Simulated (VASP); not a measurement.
A run of VASP 6.6.1:

Contents of INCAR:

```
SYSTEM = BiPt
  ALGO = Fast
  EDIFF = 1E-6
  ENCUT = 520
  GGA = PE
  ISIF = 2
  ISMEAR = 0
  LASPH = .TRUE.
  LCHARG = .TRUE.
  LELF = .TRUE.
  LREAL = .FALSE.
  LVHAR = .TRUE.
  LWAVE = .FALSE.
  NBANDS = 33
  NELM = 100
  PREC = Accurate
  SIGMA = 0.1
```

File KPOINTS:

```
k-points
0
G
  6 6 4
  0 0 0
```

Contents of POSCAR:

```
BiPt
1.0
    4.3150000000      0.0000000000      0.0000000000
   -2.1575000000      3.7368996173      0.0000000000
    0.0000000000      0.0000000000      5.4900000000
Bi Pt
2 2
Direct
    0.3333333333      0.6666666667      0.2500000000
    0.6666666667      0.3333333333      0.7500000000
    0.0000000000      0.0000000000      0.0000000000
    0.0000000000      0.0000000000      0.5000000000
```

Potentials or basis: VASP PAW PBE potentials, release 64 (Bi_d, Pt).

The run is started by

```bash
$ cat potpaw_PBE.64/Bi_d/POTCAR potpaw_PBE.64/Pt/POTCAR > POTCAR
$ mpirun -np 1 vasp_std > vasp.out
```

Hardware: 1 thread of Intel(R) Xeon(R) 6975P-C (Granite Rapids), with other jobs on the host.

Estimate the wall time of this run.

Run time: 36 s on 1 thread of Intel(R) Xeon(R) 6975P-C (Granite Rapids), with other jobs on the host, peak memory 0.22 GiB. Counts: scf iterations 15, k points 21.
